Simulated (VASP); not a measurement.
# LiPb (R-3m) in VASP: a series of runs

The runs below take LiPb through single point, with PBEsol.

Program: VASP 6.6.1. These are calculated values, not measurements. Logs are shortened: lines on timing, memory, paths and dates and some standing lists are left out, and cuts for length are marked.

## Step 1: The cell of the first run

It takes space group R-3m (No. 166, trigonal). The conventional cell has a = 4.987 Å, b = 4.987 Å, c = 5.569 Å, α = 90.00°, β = 90.00°, γ = 120.00°. Around Li (site symmetry -3m) lie 8 Pb at 2.78 to 3.03 Å. Around Pb (site symmetry -3m) lie 8 Li at 2.78 to 3.03 Å.

## Step 2: Single point, PBEsol (strain -0.1000 x Voigt [0, 0, 1, 0, 0, 0], atoms carried along)

File INCAR:

```
PREC = Accurate
ENCUT = 520
EDIFF = 1E-6
ISMEAR = 0
SIGMA = 0.15
LREAL = F
LASPH = T
NELM = 80
ALGO = Normal
ISIF = 2
LWAVE = F
LCHARG = T
GGA = PS
LELF = T
LVHAR = T
NBANDS = 16
```

File KPOINTS:

```
regular mesh
0
Gamma
  12 12 12
```

File POSCAR:

```
LiPb
1.0
    2.4935002839      1.4396230601      1.8564030000
   -2.4935002839      1.4396230601      1.8564030000
    0.0000000000     -2.8792461203      1.8564030000
Li Pb
1 1
Direct
    0.5000000000      0.5000000000      0.5000000000
    0.0000000000      0.0000000000      0.0000000000
```

Potentials or basis: VASP PAW PBE potentials, release 64 (Li_sv, Pb_d).

Launch:

```console
$ cat potpaw_PBE.64/Li_sv/POTCAR potpaw_PBE.64/Pb_d/POTCAR > POTCAR
$ mpirun -np 1 vasp_std > vasp.out
```

OUTCAR:

```text
PREC = Accurate
   ENCUT = 520
   EDIFF = 1E-6
   ISMEAR = 0
   LREAL = F
   LASPH = T
   NELM = 80
   ISIF = 2
   GGA = PS

 ion  position               nearest neighbor table
   1  0.500  0.500  0.500-   2 2.78   2 2.78   2 3.03   2 3.03   2 3.03   2 3.03   2 3.03   2 3.03

   2  0.000  0.000  0.000-   1 2.78   1 2.78   1 3.03   1 3.03   1 3.03   1 3.03   1 3.03   1 3.03

  LATTYP: Found a trigonal (rhomboedric) cell.
 ALAT       =     3.4258269541
 COS(alpha) =    -0.0595415581

  Lattice vectors:

 A1 = (   2.4935002839,   1.4396230601,   1.8564030000)
 A2 = (  -2.4935002839,   1.4396230601,   1.8564030000)
 A3 = (   0.0000000000,  -2.8792461203,   1.8564030000)

Analysis of symmetry for initial positions (statically):
=====================================================================
 Subroutine PRICEL returns:
 Original cell was already a primitive cell.

 Routine SETGRP: Setting up the symmetry group for a
 trigonal (rhombohedral) supercell.

 Subroutine GETGRP returns: Found 12 space group operations
 (whereof 12 operations were pure point group operations)
 out of a pool of 12 trial point group operations.

The static configuration has the point symmetry D_3d.

Analysis of symmetry for dynamics (positions and initial velocities):
=====================================================================
 Subroutine PRICEL returns:
 Original cell was already a primitive cell.

 Routine SETGRP: Setting up the symmetry group for a
 trigonal (rhombohedral) supercell.

 Subroutine GETGRP returns: Found 12 space group operations
 (whereof 12 operations were pure point group operations)
 out of a pool of 12 trial point group operations.

The dynamic configuration has the point symmetry D_3d.

 Subroutine INISYM returns: Found 12 space group operations
 (whereof 12 operations are pure point group operations),
 and found     1 'primitive' translations

----------------------------------------------------------------------------------------

                                     Primitive cell

  volume of cell :      39.9836

  direct lattice vectors                    reciprocal lattice vectors
     2.493500284  1.439623060  1.856403000     0.200521333  0.115771045  0.179558713
    -2.493500284  1.439623060  1.856403000    -0.200521333  0.115771045  0.179558713
     0.000000000 -2.879246120  1.856403000     0.000000000 -0.231542091  0.179558713

  length of vectors
     3.425826954  3.425826954  3.425826954     0.293006947  0.293006947  0.293006947

  position of ions in fractional coordinates (direct lattice)
     0.500000000  0.500000000  0.500000000
     0.000000000  0.000000000  0.000000000

  ion indices of the primitive-cell ions
   primitive index   ion index
                 1           1
                 2           2

----------------------------------------------------------------------------------------

 KPOINTS: regular mesh

Automatic generation of k-mesh.
 Grid dimensions read from file:
 generate k-points for:   12   12   12

 Generating k-lattice:

  Cartesian coordinates                     Fractional coordinates (reciprocal lattice)
     0.016710111  0.009647587  0.014963226     0.083333333  0.000000000  0.000000000
    -0.016710111  0.009647587  0.014963226     0.000000000  0.083333333  0.000000000
     0.000000000 -0.019295174  0.014963226     0.000000000  0.000000000  0.083333333

  Length of vectors
     0.024417246  0.024417246  0.024417246

  Shift w.r.t. Gamma in fractional coordinates (k-lattice)
     0.000000000  0.000000000  0.000000000

 Subroutine IBZKPT returns following result:
 ===========================================

 Found    189 irreducible k-points:

 Following reciprocal coordinates:
            Coordinates               Weight
  0.000000  0.000000  0.000000      1.000000
  0.083333 -0.000000 -0.000000      6.000000
  0.166667 -0.000000 -0.000000      6.000000
  0.250000  0.000000 -0.000000      6.000000
  0.333333 -0.000000 -0.000000      6.000000
  0.416667  0.000000 -0.000000      6.000000
[... 16 lines left out ...]
  0.500000  0.166667  0.000000     12.000000
 -0.416667  0.166667  0.000000     12.000000
 [... further k-points ...]
   k-points           NKPTS =    189   k-points in BZ     NKDIM =    189   number of bands    NBANDS=     16
   number of dos      NEDOS =    301   number of ions     NIONS =      2
   total plane-waves  NPLWV =  21952
   dimension x,y,z NGX =    28 NGY =   28 NGZ =   28
   dimension x,y,z NGXF=    56 NGYF=   56 NGZF=   56
   ions per type =               1   1
   NGX,Y,Z   is equivalent  to a cutoff of  13.59, 13.59, 13.59 a.u.
   NGXF,Y,Z  is equivalent  to a cutoff of  27.18, 27.18, 27.18 a.u.
 SYSTEM =  unknown system
   PREC   = accura    normal or accurate (medium, high low for compatibility)
   ISTART =      0    job   : 0-new  1-cont  2-samecut
   ICHARG =      2    charge: 1-file 2-atom 10-const
   ISPIN  =      1    spin polarized calculation?
   LNONCOLLINEAR =      F non collinear calculations
   LSORBIT =      F    spin-orbit coupling
   LASPH  =      T    aspherical Exc in radial PAW
   ENCUT  =  520.0 eV  38.22 Ry    6.18 a.u.   6.37  6.37  6.37*2*pi/ulx,y,z
   NELM   =     80;   NELMIN=  2; NELMDL= -5     # of ELM steps
   EDIFF  = 0.1E-05   stopping-criterion for ELM
   LREAL  =      F    real-space projection
   EDIFFG = 0.1E-04   stopping-criterion for IOM
   NSW    =      0    number of steps for IOM
   IBRION =     -1    ionic relax: 0-MD 1-quasi-New 2-CG
   NFREE  =      0    steps in history (QN), initial steepest desc. (CG)
   ISIF   =      2    stress and relaxation
   ISYM   =      2    0-nonsym 1-usesym 2-fastsym
   POTIM  = 0.5000    time-step for ionic-motion
   TEBEG  =    0.0;   TEEND  =   0.0 temperature during run
   PSTRESS=    0.0 pullay stress
   NELECT =      17.0000    total number of electrons
   NUPDOWN=      -1.0000    fix difference up-down
   EMIN   =  10.00;   EMAX   =-10.00  energy-range for DOS
   EFERMI =   0.00;   METHOD = LEGACY
   ISMEAR =     0;   SIGMA  =   0.15  broadening in eV -4-tet -1-fermi 0-gaus
   EFERMI_NEDOS =   21; number of points for ismear=-14 and -15
   IALGO  =     38    algorithm
   IMIX   =      4    mixing-type and parameters
     AMIX     =   0.40;   BMIX     =  1.00
     AMIX_MAG =   1.60;   BMIX_MAG =  1.00
  volume/ion in A,a.u.               =      19.99       134.91
  Fermi-wavevector in a.u.,A,eV,Ry     =   1.231017  2.326284 20.618293  1.515402
  Thomas-Fermi vector in A             =   2.365843
   LORBIT       =      0    0 simple, 1 ext, 2 COOP (PROOUT), +10 PAW based schemes
   GGA     = PS    functional components
   LHFCALC =     F    Hartree Fock is set to
   AEXX    =    0.0000 exact exchange contribution
   IVDW    =     0    specifies the selected vdW correction
   LEPSILON=     F    determine dielectric tensor
   LRPA    =     F    only Hartree local field effects (RPA)
 non-spin polarized calculation
 Gauss-broadening in eV      SIGMA  =   0.15
  energy-cutoff  :      520.00
  volume of cell :       39.98
 maximum number of plane-waves:      1105
 NGX is ok and might be reduce to    28
   NGX = 13   NGY = 13   NGZ = 13

 number of electron      16.9999988 magnetization

 Free energy of the ion-electron system (eV)
  ---------------------------------------------------
  ext. energy  EPLUGINS =         0.00000000
  ---------------------------------------------------
  free energy    TOTEN  =        -6.47492442 eV

  energy without entropy =       -6.46495116  energy(sigma->0) =       -6.46993779

 E-fermi :   6.4156     XC(G=0): -10.0108

 val. band max:        6.4105740928   @ k =   0.1667   0.0833   0.0833
 cond. band min:       6.4170736183   @ k =  -0.4167   0.2500   0.0000
 fundamental gap:      0.0064995255
 Fermi energy:         6.4155865255

 k-point     1 :       0.0000    0.0000    0.0000
  band No.  band energies     occupation
      1     -39.5606      2.00000
      2     -10.5756      2.00000
      3     -10.5756      2.00000
      4     -10.2636      2.00000
      5     -10.2344      2.00000
      6     -10.2344      2.00000
[... 8 lines left out ...]
     15      19.0098      0.00000
     16      21.0294      0.00000

 k-point     2 :       0.0833   -0.0000   -0.0000
  band No.  band energies     occupation
      1     -39.5604      2.00000
      2     -10.5742      2.00000
      3     -10.5564      2.00000
      4     -10.2685      2.00000
      5     -10.2412      2.00000
      6     -10.2361      2.00000
[... 8 lines left out ...]
     15      18.7231      0.00000
     16      20.6866      0.00000

 k-point     3 :       0.1667   -0.0000   -0.0000
  band No.  band energies     occupation
      1     -39.5600      2.00000
      2     -10.5705      2.00000
      3     -10.5046      2.00000
      4     -10.2847      2.00000
      5     -10.2598      2.00000
      6     -10.2379      2.00000
[... 8 lines left out ...]
     15      17.8034      0.00000
     16      20.0313      0.00000

 k-point     4 :       0.2500    0.0000   -0.0000
  band No.  band energies     occupation
      1     -39.5594      2.00000
      2     -10.5656      2.00000
      3     -10.4354      2.00000
      4     -10.3088      2.00000
      5     -10.2849      2.00000
      6     -10.2376      2.00000
[... 8 lines left out ...]
     15      17.9128      0.00000
     16      19.3758      0.00000
[... 324 lines left out ...]
 k-point    22 :       0.4167    0.1667   -0.0000
  band No.  band energies     occupation
      1     -39.5580      2.00000
      2     -10.5096      2.00000
      3     -10.3811      2.00000
      4     -10.3348      2.00000
      5     -10.2753      2.00000
      6     -10.2595      2.00000
[... 8 lines left out ...]
     15      18.0851      0.00000
     16      18.7451      0.00000

 k-point    23 :       0.5000    0.1667    0.0000
  band No.  band energies     occupation
      1     -39.5579      2.00000
      2     -10.5081      2.00000
      3     -10.3893      2.00000
      4     -10.3412      2.00000
      5     -10.2601      2.00000
      6     -10.2549      2.00000
[... 8 lines left out ...]
     15      17.6865      0.00000
     16      19.2699      0.00000

 k-point    24 :      -0.4167    0.1667    0.0000
  band No.  band energies     occupation
      1     -39.5581      2.00000
      2     -10.5095      2.00000
      3     -10.3830      2.00000
      4     -10.3350      2.00000
      5     -10.2735      2.00000
      6     -10.2593      2.00000
[... 8 lines left out ...]
     15      17.3771      0.00000
     16      20.0111      0.00000

 [... further k-points ...]

------------------------ aborting loop because EDIFF is reached ----------------------------------------

  FORCE on cell =-STRESS in cart. coord.  units (eV):
  Direction    XX          YY          ZZ          XY          YZ          ZX
  --------------------------------------------------------------------------------------
  -------------------------------------------------------------------------------------
  Total        0.5021142      0.5021142      1.7925684      0.0000000     -0.0000000      0.0000000
  in kB       20.1201557     20.1201557     71.8297873      0.0000000     -0.0000000      0.0000000
  external PRESSURE =      37.3566996 kB  Pullay stress =       0.0000000 kB

 VOLUME and BASIS-vectors are now :
 -----------------------------------------------------------------------------
  energy-cutoff  :      520.00
  volume of cell :       39.98
      direct lattice vectors                 reciprocal lattice vectors
     2.493500284  1.439623060  1.856403000     0.200521333  0.115771045  0.179558713
    -2.493500284  1.439623060  1.856403000    -0.200521333  0.115771045  0.179558713
     0.000000000 -2.879246120  1.856403000     0.000000000 -0.231542091  0.179558713

 POSITION                                       TOTAL-FORCE (eV/Angst)
 -----------------------------------------------------------------------------------
      0.00000     -0.00000      2.78460         0.000000     -0.000000      0.000000
      0.00000      0.00000      0.00000         0.000000      0.000000     -0.000000
 -----------------------------------------------------------------------------------
    total drift:                               -0.000000     -0.000000      0.000000

  FREE ENERGIE OF THE ION-ELECTRON SYSTEM (eV)
  ---------------------------------------------------
  free  energy   TOTEN  =        -6.4749244206 eV

  energy  without entropy=       -6.4649511614  energy(sigma->0) =       -6.46993779
```

Run time: 53 s. Hardware: 1 thread of AMD EPYC 9R45 (Zen 5), shared host; peak memory 0.21 GiB.

Results:

```yaml
Free_energy: -6.4749 eV
Band_gap_on_the_k_mesh: none (metal or under the smearing width)
```

Caveat: the cutoff is under 1.25 times the usual one of these potentials, so pressure, stress and relaxed cells hold a basis-set (Pulay) error; the PAW data sets were made with another functional, which shifts forces and pressure a little.

(Continued in part 2 of 3.)
